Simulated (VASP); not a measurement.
**Ir2Pb2O7: structure and properties in VASP**

Wanted: the relaxed cell of Ir2Pb2O7 and its properties. The steps: relaxing cell and atoms (r2SCAN), density, ELF and potential (r2SCAN), bands along the symmetry lines (r2SCAN), density of states (r2SCAN), volume scan with r2SCAN, fit for r2SCAN and electric field gradients (r2SCAN). Left out of this account: 1 further run (core levels: core levels are not valid at this level). The start is a computed cell from the Materials Project.

Main program and level: VASP 6.6.1; r2SCAN; plane waves and PAW (Ir, Pb_d, O).

This is a report of a sequence of runs, with most program output left out.

## (1) Set-up

Before any relaxation, the start is as follows. The structure is cubic, space group Fd-3m (No. 227). The conventional cell has a = 10.297 Å, b = 10.297 Å, c = 10.297 Å, α = 90.00°, β = 90.00°, γ = 90.00°. Ir has 6 O at 2.00 Å nearest. Nearest to Pb lie 8 O at 2.23 to 2.52 Å. Nearest to O lie 2 Ir at 2.00 Å and 2 Pb at 2.52 Å. Nearest to O lie 4 Pb at 2.23 Å. Farther neighbours and most contacts between anions are not listed.

## (2) Relaxing cell and atoms (r2SCAN)

Properties are meant for the cell that this level of theory prefers, so cell and atoms are relaxed first (ISIF = 3) until forces and stress are small; EDIFFG sets the threshold. r2SCAN adds the kinetic-energy density, costs more than a GGA and is run with LASPH.

The input, INCAR:

```
SYSTEM = Ir2Pb2O7
PREC = Accurate
ENCUT = 520
EDIFF = 1E-06
NELM = 100
ISMEAR = 0
SIGMA = 0.05
LREAL = Auto
ALGO = Normal
METAGGA = R2SCAN
LASPH = .TRUE.
NBANDS = 110
LORBIT = 11
LWAVE = .FALSE.
LCHARG = .FALSE.
KPAR = 8
IBRION = 2
NSW = 60
ISIF = 3
EDIFFG = -0.01
```

The input, POSCAR:

```
Ir2Pb2O7
1.0
    0.0000000000      5.1485689400      5.1485689400
    5.1485689400      0.0000000000      5.1485689400
    5.1485689400      5.1485689400      0.0000000000
Ir Pb O
4 4 14
Direct
    0.6250000000      0.1250000000      0.1250000000
    0.1250000000      0.6250000000      0.1250000000
    0.1250000000      0.1250000000      0.6250000000
    0.1250000000      0.1250000000      0.1250000000
    0.1250000000      0.6250000000      0.6250000000
    0.6250000000      0.1250000000      0.6250000000
    0.6250000000      0.6250000000      0.1250000000
    0.6250000000      0.6250000000      0.6250000000
    0.2053670200      0.2053670200      0.7946329800
    0.7946329800      0.7946329800      0.2053670200
    0.2053670200      0.7946329800      0.2053670200
    0.7946329800      0.2053670200      0.7946329800
    0.7946329800      0.2053670200      0.2053670200
    0.2053670200      0.7946329800      0.7946329800
    0.0446329800      0.0446329800      0.4553670200
    0.4553670200      0.4553670200      0.0446329800
    0.0446329800      0.4553670200      0.0446329800
    0.4553670200      0.0446329800      0.4553670200
    0.4553670200      0.0446329800      0.0446329800
    0.0446329800      0.4553670200      0.4553670200
    0.7500000000      0.7500000000      0.7500000000
    0.5000000000      0.5000000000      0.5000000000
```

The input, KPOINTS:

```
Automatic mesh
0
Gamma
4 4 4
0 0 0
```

The projector-augmented-wave data sets are Ir, Pb_d and O (PBE family, release 64).

On the command line:

```sh
$ mpirun -np 8 vasp_std
```

Wall time 7.9 min (8 MPI ranks of Intel Xeon Platinum 8488C (Sapphire Rapids), shared host); peak memory 4.6 GiB; 50 min of CPU time.

The gap is read on the k-mesh alone, so it is an upper bound where the band edges lie off the mesh. The PAW data sets were made with PBE, which is usual practice but a small mismatch for other functionals. The run keeps the 48 symmetry operations of its start, so it cannot find a distortion of lower symmetry.

Little changed from the start: no atom moved by 0.005 Å and no cell edge by 0.1 %.

Numbers from this step:

| Quantity | Value |
| --- | --- |
| electrons | 176 |
| bands | 110 |
| irreducible k-points | 8 |
| symmetry operations | 48 |
| free energy (TOTEN) | -542.2437 eV |
| Fermi energy | 6.292 eV |
| pressure | -0.003027 GPa |
| metallic | no |
| valence top at k | 0.5, 0.5, 0 |
| conduction bottom at k | 0, 0, 0 |
| least direct gap at k | 0.5, 0, 0 |
| SCF cycles over all ionic steps | 31 |
| gap on the k-mesh | 0.2080 eV |
| least direct gap on the k-mesh | 0.5415 eV |

It ends with a largest force of 0.007 eV/Å and a pressure of 0.00 GPa.

## (3) Density, ELF and potential (r2SCAN)

The relaxed cell gets a fresh self-consistent run, on a basis set for its own volume, to fix the density and to check the remaining stress.

INCAR, as its differences from that of step 2:

```diff
@@ -14,7 +14,5 @@
 LWAVE = .FALSE.
-LCHARG = .FALSE.
-KPAR = 8
-IBRION = 2
-NSW = 60
-ISIF = 3
-EDIFFG = -0.01
+LCHARG = .TRUE.
+ISIF = 2
+LELF = .TRUE.
+LVHAR = .TRUE.
```

The input, POSCAR:

```
Ir2Pb2O7
1.0
    0.0000000000      5.1500559907      5.1500559907
    5.1500559907      0.0000000000      5.1500559907
    5.1500559907      5.1500559907      0.0000000000
Ir Pb O
4 4 14
Direct
    0.6250000000      0.1250000000      0.1250000000
    0.1250000000      0.6250000000      0.1250000000
    0.1250000000      0.1250000000      0.6250000000
    0.1250000000      0.1250000000      0.1250000000
    0.1250000000      0.6250000000      0.6250000000
    0.6250000000      0.1250000000      0.6250000000
    0.6250000000      0.6250000000      0.1250000000
    0.6250000000      0.6250000000      0.6250000000
    0.2053668139      0.2053668139      0.7946331861
    0.7946331861      0.7946331861      0.2053668139
    0.2053668139      0.7946331861      0.2053668139
    0.7946331861      0.2053668139      0.7946331861
    0.7946331861      0.2053668139      0.2053668139
    0.2053668139      0.7946331861      0.7946331861
    0.0446331861      0.0446331861      0.4553668139
    0.4553668139      0.4553668139      0.0446331861
    0.0446331861      0.4553668139      0.0446331861
    0.4553668139      0.0446331861      0.4553668139
    0.4553668139      0.0446331861      0.0446331861
    0.0446331861      0.4553668139      0.4553668139
    0.7500000000      0.7500000000      0.7500000000
    0.5000000000      0.5000000000      0.5000000000
```

KPOINTS is that of step 2.

On the command line:

```sh
$ mpirun -np 8 vasp_std
```

It took 5.1 min on 8 MPI ranks; peak memory 1.8 GiB; 33 min of CPU time.

Numbers from this step:

```
SCF cycles          : 18
bands               : 112
free energy (TOTEN) : -542.2442 eV
pressure            : -0.002045 GPa
```

Valence electrons inside each PAW sphere by angular momentum. Sphere charges, by row:

```tsv
atom	s (e)	p (e)	d (e)	tot (e)
Ir1	0.597	0.818	6.802	8.217
Ir2	0.597	0.818	6.802	8.217
Ir3	0.597	0.818	6.802	8.217
Ir4	0.597	0.818	6.802	8.217
Pb5	1.293	0.554	9.929	11.78
Pb6	1.293	0.554	9.929	11.78
Pb7	1.293	0.554	9.929	11.78
Pb8	1.293	0.554	9.929	11.78
O9	1.574	3.418	0	4.993
O10	1.574	3.418	0	4.993
O11	1.574	3.418	0	4.993
O12	1.574	3.418	0	4.993
O13	1.574	3.418	0	4.993
O14	1.574	3.418	0	4.993
O15	1.574	3.418	0	4.993
O16	1.574	3.418	0	4.993
O17	1.574	3.418	0	4.993
O18	1.574	3.418	0	4.993
O19	1.574	3.418	0	4.993
O20	1.574	3.418	0	4.993
O21	1.602	3.44	0	5.042
O22	1.602	3.44	0	5.042
```

ELF in the ac plane at fractional y = 0.125, with atoms of Ir and Pb within 0.2 Å of it. It is the smooth field of the valence electrons, not physical close to the nuclei.

Values, 11 rows by 16 columns, each cell a mean:
```
0.07 0.25 0.46 0.46 0.28 0.18 0.54 0.78 0.70 0.25 0.16 0.35 0.50 0.38 0.15 0.03
0.17 0.30 0.66 0.79 0.76 0.44 0.11 0.23 0.29 0.15 0.11 0.51 0.80 0.78 0.61 0.22
0.25 0.27 0.32 0.65 0.78 0.73 0.27 0.28 0.40 0.37 0.32 0.29 0.61 0.78 0.74 0.38
0.11 0.02 0.02 0.17 0.29 0.26 0.14 0.29 0.34 0.14 0.23 0.35 0.26 0.23 0.25 0.22
0.27 0.06 0.02 0.05 0.19 0.25 0.28 0.23 0.34 0.27 0.19 0.22 0.40 0.15 0.23 0.31
0.73 0.49 0.26 0.30 0.26 0.62 0.78 0.73 0.42 0.27 0.35 0.39 0.36 0.18 0.55 0.80
0.79 0.76 0.46 0.18 0.15 0.41 0.73 0.80 0.71 0.22 0.09 0.25 0.30 0.15 0.22 0.64
0.38 0.46 0.35 0.13 0.03 0.07 0.27 0.45 0.42 0.22 0.16 0.52 0.79 0.70 0.33 0.19
0.15 0.05 0.16 0.31 0.15 0.12 0.17 0.32 0.18 0.06 0.15 0.33 0.71 0.79 0.74 0.33
0.16 0.04 0.01 0.09 0.23 0.52 0.59 0.43 0.18 0.01 0.00 0.07 0.32 0.51 0.57 0.33
0.24 0.26 0.07 0.11 0.23 0.57 0.80 0.78 0.53 0.19 0.11 0.09 0.31 0.22 0.12 0.10
```
Columns run along a (7.3 Å), rows up along c (7.3 Å). Atoms in or near the plane, at fractional coordinates: Ir at (0.62, 0.12), Ir at (0.12, 0.62), Ir at (0.12, 0.12), Pb at (0.62, 0.62).

Valence density in the ac plane at fractional y = 0.125, with atoms of Ir and Pb within 0.2 Å of it. It is the smooth field of the valence electrons, not physical close to the nuclei.

Ten even steps from '_' (0.0 e/Å³) to '@' (7.3 e/Å³), each cell a mean:
```
________________..::..__________________
______....____________________....______
______..--::__________________::::..____
______..----..________________::--::..__
__........::..______......______::::..__
..::::..____________::====::____________
..::--::..__________::##@@**::__________
..::----::__________..++@@@@==..________
__..::::....__________::++##==..________
..........____....______..::::..______..
--::__________::--::__________________::
--::..________..----..________________..
..::..__________..::..__________________
______________________________....______
....__________________..______::--::____
..::....____________....::..__..----..__
..::--::..__________..::--::..........__
..::----..____....__..::----::..________
__..::::::..__::::::....::::::..________
____........__..----..__......__________
```
Columns run along a (7.3 Å), rows up along c (7.3 Å). Atoms in or near the plane, at fractional coordinates: Ir at (0.62, 0.12), Ir at (0.12, 0.62), Ir at (0.12, 0.12), Pb at (0.62, 0.62).

Electrostatic potential energy in the ac plane at fractional y = 0.125, with atoms of Ir and Pb within 0.2 Å of it. With pseudopotentials it is smooth inside the atoms' cores, unlike the true potential.

Values in eV, 11 rows by 16 columns, each cell a mean:
```
  4   1  -4  -8  -4   1  -1  -7  -2   1  -3  -6  -6   0   3   4
  1   1  -4 -24 -13   1   2   1   0   0   2   1 -16 -22  -3   2
-17 -19 -12 -12 -14  -1   1  -8 -28 -33 -18  -3  -2 -14  -8  -6
-32 -49 -47 -25  -5   2   1 -11 -48 -59 -58 -39  -7   2   1  -7
-14 -38 -50 -41 -16  -1   2  -1 -21 -52 -59 -58 -26  -1   2   0
-16 -10 -15 -18 -10  -4 -15  -8   0  -9 -26 -31 -15  -1   1  -8
-23 -13   0   2   2   1 -12 -22  -4   2   1   0   0   2   2  -3
 -7  -7  -1   3   4   4   2  -3  -7  -6  -1   0  -7  -6   1  -2
-28 -39 -29  -9   1   4   2  -7 -27 -39 -29 -12 -14 -28 -10  -8
-25 -49 -55 -37 -11  -1  -3  -5 -24 -49 -55 -37 -11  -2  -1  -3
 -3 -19 -35 -34 -16  -5 -22 -23  -8 -20 -35 -34 -15   0   3   3
```
Columns run along a (7.3 Å; values clipped at the 3rd and 97th percentile), rows up along c (7.3 Å). Atoms in or near the plane, at fractional coordinates: Ir at (0.62, 0.12), Ir at (0.12, 0.62), Ir at (0.12, 0.12), Pb at (0.62, 0.62).

In this run the pressure is 0.00 GPa, small enough to go on.

## (4) Bands along the symmetry lines (r2SCAN)

The mesh alone shows little of the dispersion and can miss band extrema, so KPOINTS_OPT adds a path through the symmetry points after the self-consistent cycle.

The input, INCAR:

```
SYSTEM = Ir2Pb2O7
PREC = Accurate
ENCUT = 520
EDIFF = 1E-06
NELM = 100
ISMEAR = 0
SIGMA = 0.05
LREAL = Auto
ALGO = Normal
METAGGA = R2SCAN
LASPH = .TRUE.
NBANDS = 136
LORBIT = 11
LWAVE = .FALSE.
LCHARG = .FALSE.
KPAR = 8
```

POSCAR is that of step 3.

KPOINTS is that of step 3.

The input, KPOINTS_OPT:

```
Line mode
12
Line-mode
Reciprocal
  0.00000000   0.00000000   0.00000000 GAMMA
  0.50000000   0.00000000   0.50000000 X

  0.50000000   0.00000000   0.50000000 X
  0.50000000   0.25000000   0.75000000 W

  0.50000000   0.25000000   0.75000000 W
  0.37500000   0.37500000   0.75000000 K

  0.37500000   0.37500000   0.75000000 K
  0.00000000   0.00000000   0.00000000 GAMMA

  0.00000000   0.00000000   0.00000000 GAMMA
  0.50000000   0.50000000   0.50000000 L

  0.50000000   0.50000000   0.50000000 L
  0.62500000   0.25000000   0.62500000 U

  0.62500000   0.25000000   0.62500000 U
  0.50000000   0.25000000   0.75000000 W

  0.50000000   0.25000000   0.75000000 W
  0.50000000   0.50000000   0.50000000 L

  0.50000000   0.50000000   0.50000000 L
  0.37500000   0.37500000   0.75000000 K

  0.62500000   0.25000000   0.62500000 U
  0.50000000   0.00000000   0.50000000 X
```

On the command line:

```sh
$ mpirun -np 8 vasp_std
```

Wall time 29 min (8 MPI ranks); peak memory 5.9 GiB.

Spin-orbit coupling is off here; with elements this heavy it splits and shifts levels by tenths of an eV or more.

Numbers from this step:

```
SCF cycles                        : 16
bands                             : 136
pressure                          : -6.30e-4 GPa
least gap on mesh and path        : 0.2080 eV
least direct gap on mesh and path : 0.5415 eV
```

Electronic bands along the path, in eV, zero at the valence-band top; v1 is the highest filled band, c1 the lowest empty one:

```tsv
point	v4	v3	v2	v1	c1	c2	c3	c4
Γ	-0.94	-0.43	-0.43	-0.43	0.21	1.56	1.56	1.56
0.45 of the way	-0.89	-0.72	-0.43	-0.43	0.36	1.33	1.36	1.36
X	-0.67	-0.67	0.00	0.00	0.69	0.69	0.92	0.92
0.45 of the way	-0.63	-0.63	-0.10	-0.10	0.71	0.71	0.89	0.89
W	-0.47	-0.47	-0.36	-0.36	0.76	0.76	0.84	0.84
0.45 of the way	-0.50	-0.48	-0.28	-0.24	0.60	0.80	0.89	0.91
K	-0.49	-0.47	-0.23	-0.13	0.49	0.78	0.95	0.96
0.45 of the way	-0.70	-0.53	-0.48	-0.43	0.37	1.08	1.26	1.36
Γ	-0.94	-0.43	-0.43	-0.43	0.21	1.56	1.56	1.56
0.45 of the way	-0.85	-0.70	-0.43	-0.43	0.32	1.36	1.36	1.47
L	-0.83	-0.75	-0.14	-0.14	0.40	0.94	0.94	1.28
0.45 of the way	-0.62	-0.53	-0.22	-0.19	0.40	0.87	0.92	1.24
U	-0.49	-0.47	-0.23	-0.13	0.49	0.78	0.95	0.96
0.45 of the way	-0.49	-0.48	-0.26	-0.21	0.57	0.79	0.91	0.93
W	-0.47	-0.47	-0.36	-0.36	0.76	0.76	0.84	0.84
0.55 of the way	-0.61	-0.47	-0.25	-0.21	0.41	0.86	0.90	1.21
L	-0.83	-0.75	-0.14	-0.14	0.40	0.94	0.94	1.28
0.55 of the way	-0.57	-0.45	-0.25	-0.21	0.41	0.84	0.92	1.21
K	-0.49	-0.47	-0.23	-0.13	0.49	0.78	0.95	0.96
jump to U	-0.49	-0.47	-0.23	-0.13	0.49	0.78	0.95	0.96
0.45 of the way	-0.64	-0.59	-0.09	-0.04	0.62	0.79	0.87	0.93
X	-0.67	-0.67	0.00	0.00	0.69	0.69	0.92	0.92
```

Of the projections kept (Ir, Pb, O), the largest for each band there; the rest of the weight can lie on other orbitals:

```tsv
point	v4	v3	v2	v1	c1	c2	c3	c4
Γ	O 0.52	Ir 0.57	Ir 0.57	Ir 0.57	Ir 0.55	Ir 0.45	Ir 0.45	Ir 0.45
X	Ir 0.64	Ir 0.64	Ir 0.72	Ir 0.72	O 0.46	O 0.46	O 0.51	O 0.51
W	Ir 0.69	Ir 0.69	Ir 0.70	Ir 0.70	O 0.44	O 0.44	O 0.52	O 0.52
K	Ir 0.73	Ir 0.72	Ir 0.70	Ir 0.73	O 0.48	O 0.53	O 0.44	O 0.49
Γ	O 0.52	Ir 0.57	Ir 0.57	Ir 0.57	Ir 0.55	Ir 0.45	Ir 0.45	Ir 0.45
L	Ir 0.43	Ir 0.75	Ir 0.70	Ir 0.70	O 0.46	O 0.48	O 0.48	Ir 0.49
```

The path finds the gap of the mesh within 0.02 eV, so the mesh comes close to both band edges.

## (5) Density of states (r2SCAN)

A density of states needs more k-points than a total energy; ISMEAR = -5 takes tetrahedra, and LORBIT projects the states on the PAW spheres. The mesh is finer than in the run before.

INCAR, as its differences from that of step 4:

```diff
@@ -5,3 +5,3 @@
 NELM = 100
-ISMEAR = 0
+ISMEAR = -5
 SIGMA = 0.05
@@ -16 +16,2 @@
 KPAR = 8
+NEDOS = 2001
```

POSCAR is that of step 4.

The input, KPOINTS:

```
Automatic mesh
0
Gamma
6 6 6
0 0 0
```

On the command line:

```sh
$ mpirun -np 8 vasp_std
```

Run time: 6.5 min. Hardware: 8 MPI ranks; peak memory 5.4 GiB; 41 min of CPU time.

Numbers from this step:

```yaml
irreducible_k_points: 16
free_energy_toten: -542.2387 eV
fermi_energy: 6.198 eV
pressure: -0.005246 GPa
gap_on_the_k_mesh: 0.2073 eV
least_direct_gap_on_the_k_mesh: 0.5404 eV
```

The density of states has structure finer than the step of the table below, so its rows give means over 0.5 eV, whole bins alone (the curve runs from -12.0 to 3.23 eV). Peaks (eV: height): total -8.04: 26.0, -4.87: 25.6, -0.86: 31.5, 2.90: 27.4; O p -4.87: 12.6, -4.53: 10.00, -3.28: 13.2, -2.86: 13.7; Ir d -1.19: 11.0, -0.86: 18.1, -0.28: 9.80, 2.90: 16.5; Pb s -8.79: 8.40, -8.04: 4.09, 0.39: 1.36, 0.89: 2.46; Ir p -5.37: 0.763, -4.87: 0.685, -3.28: 0.803, -2.95: 0.677.

States under -12.0 eV and over 3.2 eV are left out. Density of states against energy, zero at the valence-band top; means over each step; 7 of 8 lines; values in states/eV/cell:

```tsv
energy (eV)	total	O p	Ir d	Pb s	Ir p	Pb p	O s
-9.5	2.5e-4	6.3e-5	0	9.7e-5	0	0	0
-9.0	8.42	1.92	0.357	3.53	0.00297	0.0166	0.0947
-8.5	3.50	0.812	0.160	1.41	0.00202	0.0111	0.0981
-8.0	11.0	4.14	2.44	1.25	0.0527	0.0598	0.209
-7.5	12.3	5.22	4.43	0.194	0.282	0.131	0.0742
-7.0	6.13	2.65	1.63	0.0326	0.254	0.131	0.0309
-6.5	11.7	5.04	2.87	0.146	0.419	0.331	0.0792
-6.0	14.0	6.24	2.92	0.202	0.529	0.436	0.115
-5.5	15.0	7.04	2.32	0.237	0.688	0.469	0.153
-5.0	13.5	6.61	2.25	0.244	0.442	0.477	0.144
-4.5	16.1	8.18	2.79	0.160	0.472	0.549	0.107
-4.0	10.1	5.43	1.56	0.124	0.300	0.193	0.0767
-3.5	18.1	11.1	1.40	0.0963	0.569	0.257	0.147
-3.0	18.4	12.3	0.885	0.0574	0.622	0.124	0.0985
-2.5	10.3	6.92	0.663	0.125	0.184	0.0498	0.0473
-2.0	3.92	1.17	1.28	0.608	0.0335	0.0690	0.101
-1.5	7.18	1.82	3.43	0.607	0.0412	0.128	0.0840
-1.0	18.7	4.49	10.9	0.566	0.184	0.243	0.0567
-0.5	14.6	3.62	8.38	0.294	0.120	0.353	0.0206
0.0	2.83	0.646	1.69	0.0378	0.0134	0.104	0.00526
0.5	4.18	1.65	1.45	0.503	0.0317	0.0138	0.0704
1.0	9.05	3.67	2.58	1.61	0.0245	0.0541	0.0777
1.5	2.69	0.979	1.02	0.341	0.00419	0.0196	0.0432
2.0	0	0	0	0	0	0	0
2.5	0.531	0.0954	0.307	6.8e-4	0.00139	0.0185	0.0340
```

The gap on this mesh is 0.21 eV. In the top eV of the valence band the largest shares in the PAW spheres are Ir d 57 % and O p 25 %; in the lowest eV of the conduction band, O p 40 %, Ir d 30 % and Pb s 16 %. The rest lies in smaller channels or between the spheres.

## (6) Volume scan with r2SCAN

An equation of state needs energies on both sides of the minimum, all on one mesh and cutoff.

The input, INCAR:

```
SYSTEM = Ir2Pb2O7
PREC = Accurate
ENCUT = 520
EDIFF = 1E-06
NELM = 100
ISMEAR = 0
SIGMA = 0.05
LREAL = Auto
ALGO = Normal
METAGGA = R2SCAN
LASPH = .TRUE.
NBANDS = 110
LORBIT = 11
LWAVE = .FALSE.
LCHARG = .FALSE.
KPAR = 8
ISIF = 2
```

POSCAR, as its differences from that of step 5:

```diff
@@ -2,5 +2,5 @@
 1.0
-    0.0000000000      5.1500559907      5.1500559907
-    5.1500559907      0.0000000000      5.1500559907
-    5.1500559907      5.1500559907      0.0000000000
+    0.0000000000      5.0449233076      5.0449233076
+    5.0449233076      0.0000000000      5.0449233076
+    5.0449233076      5.0449233076      0.0000000000
 Ir Pb O
```

The input, KPOINTS:

```
Automatic mesh
0
Gamma
4 4 4
0 0 0
```

On the command line:

```sh
$ mpirun -np 8 vasp_std
```

Run time: 3.6 min. Hardware: 8 MPI ranks; peak memory 4.2 GiB.

The scan keeps the cell's shape and the fractional positions fixed.

This step gave:

| Property | Result |
| --- | --- |
| SCF cycles | 18 |
| bands | 110 |
| irreducible k-points | 8 |
| free energy (TOTEN) | -541.4893 eV |
| Fermi energy | 7.323 eV |
| pressure | 15.12 GPa |
| gap on the k-mesh | 0.3336 eV |
| least direct gap on the k-mesh | 0.6557 eV |

Force by atom:

```tsv
atom	x (eV/Å)	y (eV/Å)	z (eV/Å)	size
Ir1	0.000	0.000	0.000	0.000
Ir2	0.000	0.000	0.000	0.000
Ir3	0.000	0.000	0.000	0.000
Ir4	0.000	0.000	0.000	0.000
Pb5	0.000	0.000	0.000	0.000
Pb6	0.000	0.000	0.000	0.000
Pb7	0.000	0.000	0.000	0.000
Pb8	0.000	0.000	0.000	0.000
O9	0.000	0.000	0.514	0.514
O10	0.000	0.000	-0.514	0.514
O11	0.000	0.514	0.000	0.514
O12	0.000	-0.514	0.000	0.514
O13	0.514	0.000	0.000	0.514
O14	-0.514	0.000	0.000	0.514
O15	0.000	0.000	-0.514	0.514
O16	0.000	0.000	0.514	0.514
O17	0.000	-0.514	0.000	0.514
O18	0.000	0.514	0.000	0.514
O19	-0.514	0.000	0.000	0.514
O20	0.514	0.000	0.000	0.514
O21	0.000	0.000	0.000	0.000
O22	0.000	0.000	0.000	0.000
```

The pressure here is 15.12 GPa.

## (7) Volume scan with r2SCAN (run 2)

INCAR is that of step 6.

POSCAR, as its differences from that of step 6:

```diff
@@ -2,5 +2,5 @@
 1.0
-    0.0000000000      5.0449233076      5.0449233076
-    5.0449233076      0.0000000000      5.0449233076
-    5.0449233076      5.0449233076      0.0000000000
+    0.0000000000      5.0804521071      5.0804521071
+    5.0804521071      0.0000000000      5.0804521071
+    5.0804521071      5.0804521071      0.0000000000
 Ir Pb O
```

KPOINTS is that of step 6.

On the command line:

```sh
$ mpirun -np 8 vasp_std
```

Run time: 3.1 min. Hardware: 8 MPI ranks; peak memory 4.2 GiB.

Numbers from this step:

```yaml
free_energy_toten: -541.9164 eV
fermi_energy: 6.964 eV
pressure: 9.529 GPa
gap_on_the_k_mesh: 0.2889 eV
least_direct_gap_on_the_k_mesh: 0.6150 eV
```

Force by atom:

```tsv
atom	x (eV/Å)	y (eV/Å)	z (eV/Å)	size
Ir1	0.000	0.000	0.000	0.000
Ir2	0.000	0.000	0.000	0.000
Ir3	0.000	0.000	0.000	0.000
Ir4	0.000	0.000	0.000	0.000
Pb5	0.000	0.000	0.000	0.000
Pb6	0.000	0.000	0.000	0.000
Pb7	0.000	0.000	0.000	0.000
Pb8	0.000	0.000	0.000	0.000
O9	0.000	0.000	0.323	0.323
O10	0.000	0.000	-0.323	0.323
O11	0.000	0.323	0.000	0.323
O12	0.000	-0.323	0.000	0.323
O13	0.323	0.000	0.000	0.323
O14	-0.323	0.000	0.000	0.323
O15	0.000	0.000	-0.323	0.323
O16	0.000	0.000	0.323	0.323
O17	0.000	-0.323	0.000	0.323
O18	0.000	0.323	0.000	0.323
O19	-0.323	0.000	0.000	0.323
O20	0.323	0.000	0.000	0.323
O21	0.000	0.000	0.000	0.000
O22	0.000	0.000	0.000	0.000
```

The pressure falls from 15.12 to 9.53 GPa.

The run ends at a pressure of 9.53 GPa, with forces up to 0.32 eV/Å.

(Part 1 of 2 ends here.)

[Lines on the potential files, build, host, timing and source positions are cut from VASP's logs without a mark.]

[Logs are printed without paths, hosts, clocks, repeated set-up lines and the standing remarks that a program may print on its own settings, such as how far it seeks lower states.]

[Hosts, paths, dates, database ids (printed as entryN), source tags and the programs' standing remarks are cut or masked in the printed files.]

[A measured line is paired with the nearest computed mode of its activity, which favours agreement.]

[In band tables of VASP the shares of atoms and orbitals are scaled to a sum of 1 inside the atoms' spheres.]
